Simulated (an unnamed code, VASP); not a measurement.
# Cross-check of CaF2 (Fluorite) between VASP and the unnamed code, part 3 of 3

Wanted: the spread between two codes on one cell, functional and k mesh.

VASP 6.6.1 and the unnamed code.

So far: Set-up; the unnamed code: zone-centre phonons, LDA; VASP: zone-centre phonons, LDA.

## 3. VASP: zone-centre phonons, LDA (continued)

Level of this step: LDA; plane waves and PAW (Ca_sv, F) (VASP).

Numbers of over 12 decimals in the logs are rounded to 6 here.

OUTCAR, selected parts (step 3):

```text
ion  position               nearest neighbor table
   1  0.000  0.000  0.000-   2 2.37   2 2.37   2 2.37   2 2.37   3 2.37   3 2.37   3 2.37   3 2.37

  LATTYP: Found a face centered cubic cell.
 ALAT       =     5.4620000000

 Subroutine GETGRP returns: Found 48 space group operations
 (whereof 48 operations were pure point group operations)

The static configuration has the point symmetry O_h .

 Found     29 irreducible k-points:

   k-points           NKPTS =     29   k-points in BZ     NKDIM =     29   number of bands    NBANDS=     18

   dimension x,y,z NGX =    30 NGY =   30 NGZ =   30
   dimension x,y,z NGXF=    60 NGYF=   60 NGZF=   60

   ENCUT  =  520.0 eV  38.22 Ry    6.18 a.u.   7.18  7.18  7.18*2*pi/ulx,y,z

   NELECT =      24.0000    total number of electrons

 k-points in reciprocal lattice and weights: Automatic mesh
   0.00000000  0.00000000  0.00000000       0.002
   0.12500000  0.00000000  0.00000000       0.016
   0.25000000  0.00000000  0.00000000       0.016
   0.37500000  0.00000000  0.00000000       0.016
   0.50000000  0.00000000  0.00000000       0.008
   0.12500000  0.12500000  0.00000000       0.012
   0.25000000  0.12500000  0.00000000       0.047
   0.37500000  0.12500000  0.00000000       0.047
   0.50000000  0.12500000  0.00000000       0.047
[...]
-0.37500000  0.50000000  0.12500000       0.023
  -0.25000000  0.50000000  0.25000000       0.012

 average (electrostatic) potential at core
       1 -45.7286       2 -76.8296       3 -76.8296

  Total       -1.5415452     -1.5415452     -1.5415452      0.0000000      0.0000000      0.0000000
  in kB      -60.6277913    -60.6277913    -60.6277913      0.0000000      0.0000000      0.0000000
  external PRESSURE =     -60.6277913 kB  Pullay stress =       0.0000000 kB

  energy-cutoff  :      520.00
  volume of cell :       40.74
      direct lattice vectors                 reciprocal lattice vectors
     0.000000000  2.731000000  2.731000000    -0.183083120  0.183083120  0.183083120
     2.731000000  0.000000000  2.731000000     0.183083120 -0.183083120  0.183083120
     2.731000000  2.731000000  0.000000000     0.183083120  0.183083120 -0.183083120

 POSITION                                       TOTAL-FORCE (eV/Angst)
 -----------------------------------------------------------------------------------
      0.00000      0.00000      0.00000         0.000000      0.000000     -0.000000
      4.09650      4.09650      4.09650        -0.000000     -0.000000     -0.000000
      1.36550      1.36550      1.36550         0.000000      0.000000      0.000000
 -----------------------------------------------------------------------------------
    total drift:                                0.000000     -0.000000      0.000000

 MACROSCOPIC STATIC DIELECTRIC TENSOR (including local field effects in DFT)
 ------------------------------------------------------
           2.313266    -0.000000     0.000000
           0.000000     2.313266     0.000000
          -0.000000    -0.000000     2.313266
 ------------------------------------------------------

 PIEZOELECTRIC TENSOR (including local field effects)  for field in x, y, z        (C/m^2)
          XX          YY          ZZ          XY          YZ          ZX
  --------------------------------------------------------------------------------
  x     0.00000     0.00000     0.00000     0.00000     0.00000     0.00000
  y     0.00000     0.00000     0.00000     0.00000     0.00000     0.00000
  z     0.00000     0.00000     0.00000     0.00000     0.00000     0.00000

 BORN EFFECTIVE CHARGES (including local field effects) (in |e|, cummulative output)
 ---------------------------------------------------------------------------------
 ion    1
    1     2.36122     0.00000     0.00000
    2     0.00000     2.36122     0.00000
    3     0.00000     0.00000     2.36122
 ion    2
    1    -1.18061     0.00000     0.00000
    2     0.00000    -1.18061     0.00000
    3     0.00000     0.00000    -1.18061
 ion    3
    1    -1.18061     0.00000     0.00000
    2     0.00000    -1.18061     0.00000
    3     0.00000     0.00000    -1.18061

 Eigenvectors and eigenvalues of the dynamical matrix
 ----------------------------------------------------

   1 f  =    9.036788 THz    56.779814 2PiTHz  301.434802 cm-1    37.373135 meV
             X         Y         Z           dx          dy          dz
      0.000000  0.000000  0.000000     0.000000    0.000000   -0.000000
      4.096500  4.096500  4.096500     0.055275    0.045480    0.703474
      1.365500  1.365500  1.365500    -0.055275   -0.045480   -0.703474

   2 f  =    9.036788 THz    56.779814 2PiTHz  301.434802 cm-1    37.373135 meV
             X         Y         Z           dx          dy          dz
      0.000000  0.000000  0.000000     0.000000   -0.000000   -0.000000
      4.096500  4.096500  4.096500     0.449274   -0.546033    0.000000
      1.365500  1.365500  1.365500    -0.449274    0.546033    0.000000

   3 f  =    9.036788 THz    56.779814 2PiTHz  301.434802 cm-1    37.373135 meV
             X         Y         Z           dx          dy          dz
      0.000000  0.000000  0.000000    -0.000000    0.000000   -0.000000
      4.096500  4.096500  4.096500     0.543228    0.446966   -0.071581
      1.365500  1.365500  1.365500    -0.543228   -0.446966    0.071581

   4 f  =    6.967776 THz    43.779831 2PiTHz  232.420005 cm-1    28.816395 meV
             X         Y         Z           dx          dy          dz
      0.000000  0.000000  0.000000    -0.466058    0.514139    0.080500
      4.096500  4.096500  4.096500     0.337540   -0.372362   -0.058301
      1.365500  1.365500  1.365500     0.337540   -0.372362   -0.058301

   5 f  =    6.967776 THz    43.779831 2PiTHz  232.420005 cm-1    28.816395 meV
             X         Y         Z           dx          dy          dz
      0.000000  0.000000  0.000000    -0.347900   -0.388185    0.465088
      4.096500  4.096500  4.096500     0.251964    0.281141   -0.336837
      1.365500  1.365500  1.365500     0.251964    0.281141   -0.336837

   6 f  =    6.967776 THz    43.779831 2PiTHz  232.420005 cm-1    28.816395 meV
             X         Y         Z           dx          dy          dz
      0.000000  0.000000  0.000000    -0.387020   -0.270190   -0.515016
      4.096500  4.096500  4.096500     0.280297    0.195684    0.372997
      1.365500  1.365500  1.365500     0.280297    0.195684    0.372997

   7 f/i=    0.009497 THz     0.059673 2PiTHz    0.316794 cm-1     0.039277 meV
             X         Y         Z           dx          dy          dz
      0.000000  0.000000  0.000000    -0.269697   -0.051926   -0.660710
      4.096500  4.096500  4.096500    -0.186192   -0.035848   -0.456138
      1.365500  1.365500  1.365500    -0.186192   -0.035848   -0.456138

   8 f/i=    0.009497 THz     0.059673 2PiTHz    0.316794 cm-1     0.039277 meV
             X         Y         Z           dx          dy          dz
      0.000000  0.000000  0.000000     0.135278   -0.702617    0.000000
      4.096500  4.096500  4.096500     0.093393   -0.485069   -0.000000
      1.365500  1.365500  1.365500     0.093393   -0.485069    0.000000

   9 f/i=    0.009497 THz     0.059673 2PiTHz    0.316794 cm-1     0.039277 meV
             X         Y         Z           dx          dy          dz
      0.000000  0.000000  0.000000     0.648794    0.124915   -0.274651
      4.096500  4.096500  4.096500     0.447912    0.086238   -0.189612
      1.365500  1.365500  1.365500     0.447912    0.086238   -0.189612

 MACROSCOPIC STATIC DIELECTRIC TENSOR IONIC CONTRIBUTION
 ------------------------------------------------------
           6.385488     0.000000     0.000000
           0.000000     6.385488     0.000000
           0.000000     0.000000     6.385488
 ------------------------------------------------------

 ELASTIC MODULI CONTR FROM IONIC RELAXATION (kBar)
 Direction    XX          YY          ZZ          XY          YZ          ZX
 --------------------------------------------------------------------------------
 XX          -0.0000      0.0000     -0.0000      0.0000      0.0000      0.0000
 YY           0.0000     -0.0000      0.0000      0.0000     -0.0000     -0.0000
 ZZ          -0.0000      0.0000     -0.0000      0.0000     -0.0000      0.0000
 XY           0.0000      0.0000      0.0000    -43.0926      0.0000      0.0000
 YZ           0.0000     -0.0000     -0.0000      0.0000    -43.0926     -0.0000
 ZX           0.0000     -0.0000      0.0000      0.0000     -0.0000    -43.0926
 --------------------------------------------------------------------------------

 PIEZOELECTRIC TENSOR IONIC CONTR  for field in x, y, z        (C/m^2)
          XX          YY          ZZ          XY          YZ          ZX
  --------------------------------------------------------------------------------
  x     0.00000    -0.00000     0.00000    -0.00000    -0.00000    -0.00000
  y     0.00000    -0.00000     0.00000    -0.00000    -0.00000    -0.00000
  z    -0.00000     0.00000     0.00000    -0.00000     0.00000     0.00000
```

## 4. Differences

Known differences besides the PAW data sets themselves: the two LDA forms differ slightly; the cutoff is 420 eV in the unnamed code and 520 eV in VASP; the unnamed code makes its cores anew for this functional, VASP keeps those of its LDA data sets. Total energies have different zeros and are not compared.

Both answers:

| quantity | unnamed code | VASP | difference |
| --- | --- | --- | --- |
| ε∞ xx | 2.32 | 2.31 | +0.25 % |
| ε∞ yy | 2.32 | 2.31 | +0.25 % |
| ε∞ zz | 2.32 | 2.31 | +0.25 % |
| Born charge of Ca1 (mean of the diagonal) (e) | 2.36 | 2.36 | 0.00 |
| Born charge of F2 (mean of the diagonal) (e) | -1.18 | -1.18 | 0.00 |
| mode 4 to 6 (cm⁻¹) | 223.9 | 232.4 | -3.68 % |
| mode 7 to 9 (cm⁻¹) | 298.8 | 301.4 | -0.87 % |

## 5. Outcome

| Quantity | Value |
| --- | --- |
| difference in mode 4 to 6 (zone-centre phonons, LDA) | -3.7 % |

What this shows: The difference in mode 4 to 6 is -3.7 % (zone-centre phonons, LDA), beyond the 3 % picked in this series as the mark of a large difference. Differences of this kind measure data sets and numerical settings, not the functional's error against experiment.

Wall times of the underlying runs (LDA, CaF2, 3 atoms, k-mesh 8×8×8), on shared hosts:

| program | run | cutoff | hardware | wall time |
| --- | --- | --- | --- | --- |
| VASP | DFPT phonons and dielectric response | 520 eV | 2 MPI ranks of Intel Xeon Platinum 8488C (Sapphire Rapids) | not given |
| unnamed code | DFPT phonons | 420 eV | 4 threads of Arm Neoverse V1 | 8.2 s |

[Lines on the potential files, build, host, timing and source positions are cut from VASP's logs without a mark.]

[Logs are printed without paths, hosts, clocks, repeated set-up lines and the standing remarks that a program may print on its own settings, such as how far it seeks lower states.]

[Hosts, paths, dates, database ids (printed as entryN), source tags and the programs' standing remarks are cut or masked in the printed files.]
